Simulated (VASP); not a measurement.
# HgPt (P4/mmm) in VASP: single point with r2SCAN

Aim: the single point of HgPt with r2SCAN.

Everything below comes from runs of VASP 6.6.1. Logs are shortened: lines on timing, memory, paths and dates and some standing lists are left out, and cuts for length are marked.

## Step 1: The cell of the first run

Symmetry: P4/mmm, No. 123, tetragonal system. Conventional cell: a = 2.971 Å, b = 2.971 Å, c = 3.825 Å, α = 90.00°, β = 90.00°, γ = 90.00°. Within 3.9 Å of Hg (site symmetry 4/mmm) lie 8 Pt at 2.84 Å and 6 Hg at 2.97 to 3.83 Å. Pt (site symmetry 4/mmm) has 8 Hg at 2.84 Å and 6 Pt at 2.97 to 3.83 Å within 3.9 Å.

## Step 2: Single point, r2SCAN

File POSCAR:

```
HgPt
1.0
    2.9710000000      0.0000000000      0.0000000000
    0.0000000000      2.9710000000      0.0000000000
    0.0000000000      0.0000000000      3.8250000000
Hg Pt
1 1
Direct
    0.0000000000      0.0000000000      0.0000000000
    0.5000000000      0.5000000000      0.5000000000
```

File INCAR.step1:

```
SYSTEM = HgPt
PREC = Accurate
ENCUT = 630
ISMEAR = 0
SIGMA = 0.1
LREAL = .FALSE.
LASPH = .TRUE.
NELM = 120
NBANDS = 26
GGA = PE
ALGO = Normal
EDIFF = 1E-5
LWAVE = .TRUE.
LCHARG = .FALSE.
GGA_COMPAT = .FALSE.
```

File INCAR.step2:

```
SYSTEM = HgPt
PREC = Accurate
ENCUT = 630
EDIFF = 1E-6
ISMEAR = 0
SIGMA = 0.1
LREAL = .FALSE.
LASPH = .TRUE.
NELM = 120
ALGO = Normal
ISIF = 2
LWAVE = .FALSE.
LCHARG = .FALSE.
METAGGA = R2SCAN
LMIXTAU = .TRUE.
NBANDS = 26
ISTART = 1
GGA_COMPAT = .FALSE.
```

File KPOINTS:

```
Automatic mesh
0
G
  8 8 6
  0 0 0
```

Potentials or basis: VASP PAW PBE potentials, release 64 (Hg_sv_GW, Pt_sv_GW).

Started as:

```console
cat potpaw_PBE.64/Hg_sv_GW/POTCAR potpaw_PBE.64/Pt_sv_GW/POTCAR > POTCAR
cp INCAR.step1 INCAR
mpirun -np 1 vasp_std > vasp.out
cp INCAR.step2 INCAR
mpirun -np 1 vasp_std > vasp.out
```

OUTCAR:

```text
SYSTEM = HgPt
   PREC = Accurate
   ENCUT = 630
   EDIFF = 1E-6
   ISMEAR = 0
   LREAL = .FALSE.
   LASPH = .TRUE.
   NELM = 120
   ISIF = 2
   METAGGA = R2SCAN
   ISTART = 1

 ion  position               nearest neighbor table
   1  0.000  0.000  0.000-   2 2.84   2 2.84   2 2.84   2 2.84   2 2.84   2 2.84   2 2.84   2 2.84

   2  0.500  0.500  0.500-   1 2.84   1 2.84   1 2.84   1 2.84   1 2.84   1 2.84   1 2.84   1 2.84

  LATTYP: Found a simple tetragonal cell.
 ALAT       =     2.9710000000
 C/A-ratio  =     1.2874453046

  Lattice vectors:

 A1 = (   2.9710000000,   0.0000000000,   0.0000000000)
 A2 = (   0.0000000000,   2.9710000000,   0.0000000000)
 A3 = (   0.0000000000,   0.0000000000,   3.8250000000)

Analysis of symmetry for initial positions (statically):
=====================================================================
 Subroutine PRICEL returns:
 Original cell was already a primitive cell.

 Routine SETGRP: Setting up the symmetry group for a
 simple tetragonal supercell.

 Subroutine GETGRP returns: Found 16 space group operations
 (whereof 16 operations were pure point group operations)
 out of a pool of 16 trial point group operations.

The static configuration has the point symmetry D_4h.

Analysis of symmetry for dynamics (positions and initial velocities):
=====================================================================
 Subroutine PRICEL returns:
 Original cell was already a primitive cell.

 Routine SETGRP: Setting up the symmetry group for a
 simple tetragonal supercell.

 Subroutine GETGRP returns: Found 16 space group operations
 (whereof 16 operations were pure point group operations)
 out of a pool of 16 trial point group operations.

The dynamic configuration has the point symmetry D_4h.

 Subroutine INISYM returns: Found 16 space group operations
 (whereof 16 operations are pure point group operations),
 and found     1 'primitive' translations

----------------------------------------------------------------------------------------

                                     Primitive cell

  volume of cell :      33.7627

  direct lattice vectors                    reciprocal lattice vectors
     2.971000000  0.000000000  0.000000000     0.336587008  0.000000000  0.000000000
     0.000000000  2.971000000  0.000000000     0.000000000  0.336587008  0.000000000
     0.000000000  0.000000000  3.825000000     0.000000000  0.000000000  0.261437908

  length of vectors
     2.971000000  2.971000000  3.825000000     0.336587008  0.336587008  0.261437908

  position of ions in fractional coordinates (direct lattice)
     0.000000000  0.000000000  0.000000000
     0.500000000  0.500000000  0.500000000

  ion indices of the primitive-cell ions
   primitive index   ion index
                 1           1
                 2           2

----------------------------------------------------------------------------------------

 KPOINTS: Automatic mesh

Automatic generation of k-mesh.
 Grid dimensions read from file:
 generate k-points for:    8    8    6

 Generating k-lattice:

  Cartesian coordinates                     Fractional coordinates (reciprocal lattice)
     0.042073376  0.000000000  0.000000000     0.125000000  0.000000000  0.000000000
     0.000000000  0.042073376  0.000000000     0.000000000  0.125000000  0.000000000
     0.000000000  0.000000000  0.043572985     0.000000000  0.000000000  0.166666667

  Length of vectors
     0.042073376  0.042073376  0.043572985

  Shift w.r.t. Gamma in fractional coordinates (k-lattice)
     0.000000000  0.000000000  0.000000000

 Subroutine IBZKPT returns following result:
 ===========================================

 Found     60 irreducible k-points:

 Following reciprocal coordinates:
            Coordinates               Weight
  0.000000  0.000000  0.000000      1.000000
  0.125000  0.000000  0.000000      4.000000
  0.250000  0.000000  0.000000      4.000000
  0.375000  0.000000  0.000000      4.000000
  0.500000  0.000000  0.000000      2.000000
  0.125000  0.125000  0.000000      4.000000
[... 16 lines left out ...]
  0.375000  0.125000  0.166667     16.000000
  0.500000  0.125000  0.166667      8.000000
 [... further k-points ...]
   k-points           NKPTS =     60   k-points in BZ     NKDIM =     60   number of bands    NBANDS=     26
   number of dos      NEDOS =    301   number of ions     NIONS =      2
   total plane-waves  NPLWV =  18432
   dimension x,y,z NGX =    24 NGY =   24 NGZ =   32
   dimension x,y,z NGXF=    48 NGYF=   48 NGZF=   64
   ions per type =               1   1
   NGX,Y,Z   is equivalent  to a cutoff of  13.43, 13.43, 13.91 a.u.
   NGXF,Y,Z  is equivalent  to a cutoff of  26.86, 26.86, 27.82 a.u.
 SYSTEM =  HgPt
   PREC   = accura    normal or accurate (medium, high low for compatibility)
   ISTART =      1    job   : 0-new  1-cont  2-samecut
   ICHARG =      0    charge: 1-file 2-atom 10-const
   ISPIN  =      1    spin polarized calculation?
   LNONCOLLINEAR =      F non collinear calculations
   LSORBIT =      F    spin-orbit coupling
   LASPH  =      T    aspherical Exc in radial PAW
   ENCUT  =  630.0 eV  46.30 Ry    6.80 a.u.   6.08  6.08  7.83*2*pi/ulx,y,z
   NELM   =    120;   NELMIN=  2; NELMDL=  0     # of ELM steps
   EDIFF  = 0.1E-05   stopping-criterion for ELM
   LREAL  =      F    real-space projection
   EDIFFG = 0.1E-04   stopping-criterion for IOM
   NSW    =      0    number of steps for IOM
   IBRION =     -1    ionic relax: 0-MD 1-quasi-New 2-CG
   NFREE  =      0    steps in history (QN), initial steepest desc. (CG)
   ISIF   =      2    stress and relaxation
   ISYM   =      2    0-nonsym 1-usesym 2-fastsym
   POTIM  = 0.5000    time-step for ionic-motion
   TEBEG  =    0.0;   TEEND  =   0.0 temperature during run
   PSTRESS=    0.0 pullay stress
   NELECT =      38.0000    total number of electrons
   NUPDOWN=      -1.0000    fix difference up-down
   EMIN   =  10.00;   EMAX   =-10.00  energy-range for DOS
   EFERMI =   0.00;   METHOD = LEGACY
   ISMEAR =     0;   SIGMA  =   0.10  broadening in eV -4-tet -1-fermi 0-gaus
   EFERMI_NEDOS =   21; number of points for ismear=-14 and -15
   IALGO  =     38    algorithm
   IMIX   =      4    mixing-type and parameters
     AMIX     =   0.40;   BMIX     =  1.00
     AMIX_MAG =   1.60;   BMIX_MAG =  1.00
  volume/ion in A,a.u.               =      16.88       113.92
  Fermi-wavevector in a.u.,A,eV,Ry     =   1.702905  3.218024 39.455342  2.899886
  Thomas-Fermi vector in A             =   2.782589
   LORBIT       =      0    0 simple, 1 ext, 2 COOP (PROOUT), +10 PAW based schemes
   METAGGA = R2SCAN    functional components
   LHFCALC =     F    Hartree Fock is set to
   AEXX    =    0.0000 exact exchange contribution
   IVDW    =     0    specifies the selected vdW correction
   LEPSILON=     F    determine dielectric tensor
   LRPA    =     F    only Hartree local field effects (RPA)
 non-spin polarized calculation
 Gauss-broadening in eV      SIGMA  =   0.10
  energy-cutoff  :      630.00
  volume of cell :       33.76
 maximum number of plane-waves:      1236
   NGX = 13   NGY = 13   NGZ = 15

 number of electron      38.0000007 magnetization

 Free energy of the ion-electron system (eV)
  ---------------------------------------------------
  ext. energy  EPLUGINS =         0.00000000
  ---------------------------------------------------
  free energy    TOTEN  =      -100.69468014 eV

  energy without entropy =     -100.69224722  energy(sigma->0) =     -100.69346368

 E-fermi :   9.3914     XC(G=0): -14.4098

 val. band max:        9.3693130148   @ k =   0.2500   0.0000   0.3333
 cond. band min:       9.4280693640   @ k =   0.2500   0.2500   0.5000
 fundamental gap:      0.0587563491
 Fermi energy:         9.3914379945

 k-point     1 :       0.0000    0.0000    0.0000
  band No.  band energies     occupation
      1    -108.4103      2.00000
      2     -90.7189      2.00000
      3     -56.1475      2.00000
      4     -56.1475      2.00000
      5     -56.1386      2.00000
      6     -44.3887      2.00000
[... 18 lines left out ...]
     25      26.0405      0.00000
     26      27.6378      0.00000

 k-point     2 :       0.1250    0.0000    0.0000
  band No.  band energies     occupation
      1    -108.4100      2.00000
      2     -90.7183      2.00000
      3     -56.1560      2.00000
      4     -56.1468      2.00000
      5     -56.1378      2.00000
      6     -44.3873      2.00000
[... 18 lines left out ...]
     25      26.2105      0.00000
     26      26.9088      0.00000

 k-point     3 :       0.2500    0.0000    0.0000
  band No.  band energies     occupation
      1    -108.4094      2.00000
      2     -90.7166      2.00000
      3     -56.1768      2.00000
      4     -56.1452      2.00000
      5     -56.1359      2.00000
      6     -44.3840      2.00000
[... 18 lines left out ...]
     25      25.0210      0.00000
     26      26.5403      0.00000

 k-point     4 :       0.3750    0.0000    0.0000
  band No.  band energies     occupation
      1    -108.4088      2.00000
      2     -90.7149      2.00000
      3     -56.1975      2.00000
      4     -56.1436      2.00000
      5     -56.1339      2.00000
      6     -44.4123      2.00000
[... 18 lines left out ...]
     25      23.4443      0.00000
     26      25.8804      0.00000
[... 496 lines left out ...]
      1    -108.4092      2.00000
      2     -90.7160      2.00000
      3     -56.1761      2.00000
      4     -56.1537      2.00000
      5     -56.1355      2.00000
      6     -44.3837      2.00000
[... 18 lines left out ...]
     25      25.3676      0.00000
     26      27.1142      0.00000

 k-point    23 :       0.3750    0.1250    0.1667
  band No.  band energies     occupation
      1    -108.4085      2.00000
      2     -90.7144      2.00000
      3     -56.1968      2.00000
      4     -56.1521      2.00000
      5     -56.1337      2.00000
      6     -44.4101      2.00000
[... 18 lines left out ...]
     25      24.6181      0.00000
     26      25.6772      0.00000

 k-point    24 :       0.5000    0.1250    0.1667
  band No.  band energies     occupation
      1    -108.4083      2.00000
      2     -90.7137      2.00000
      3     -56.2054      2.00000
      4     -56.1515      2.00000
      5     -56.1329      2.00000
      6     -44.4286      2.00000
[... 18 lines left out ...]
     25      23.2783      0.00000
     26      24.2223      0.00000

 [... further k-points ...]

------------------------ aborting loop because EDIFF is reached ----------------------------------------

  FORCE on cell =-STRESS in cart. coord.  units (eV):
  Direction    XX          YY          ZZ          XY          YZ          ZX
  --------------------------------------------------------------------------------------
  -------------------------------------------------------------------------------------
  Total        1.4368023      1.4368023      1.6679205      0.0000000      0.0000000      0.0000000
  in kB       68.1821764     68.1821764     79.1496858      0.0000000      0.0000000      0.0000000
  external PRESSURE =      71.8380129 kB  Pullay stress =       0.0000000 kB

 VOLUME and BASIS-vectors are now :
 -----------------------------------------------------------------------------
  energy-cutoff  :      630.00
  volume of cell :       33.76
      direct lattice vectors                 reciprocal lattice vectors
     2.971000000  0.000000000  0.000000000     0.336587008  0.000000000  0.000000000
     0.000000000  2.971000000  0.000000000     0.000000000  0.336587008  0.000000000
     0.000000000  0.000000000  3.825000000     0.000000000  0.000000000  0.261437908

 POSITION                                       TOTAL-FORCE (eV/Angst)
 -----------------------------------------------------------------------------------
      0.00000      0.00000      0.00000         0.000000      0.000000      0.000000
      1.48550      1.48550      1.91250         0.000000      0.000000      0.000000
 -----------------------------------------------------------------------------------
    total drift:                                0.000000      0.000000     -0.000000

  FREE ENERGIE OF THE ION-ELECTRON SYSTEM (eV)
  ---------------------------------------------------
  free  energy   TOTEN  =      -100.6946801408 eV

  energy  without entropy=     -100.6922472178  energy(sigma->0) =     -100.69346368
```

Wall time 64 s (1 thread of Intel Xeon 6975P-C (Granite Rapids), shared host); peak memory 0.22 GiB.

Results:

| Quantity | Value |
| --- | --- |
| Free energy | -100.6947 eV |
| Pressure | 7.2 GPa |
| Band gap on the k mesh | zero (bands 19 and 20 overlap by 3.89 eV) |

Stress tensor (GPa, compression positive):
```
6.82 0.00 0.00
0.00 6.82 0.00
0.00 0.00 7.91
```

Caveat: the cell stands under pressure; the PAW data sets were made with another functional, which shifts forces and pressure a little; spin-orbit coupling is left out, which moves the levels of the heavy elements.

The gap in the log of VASP goes by the Fermi energy; the results here count the filled bands.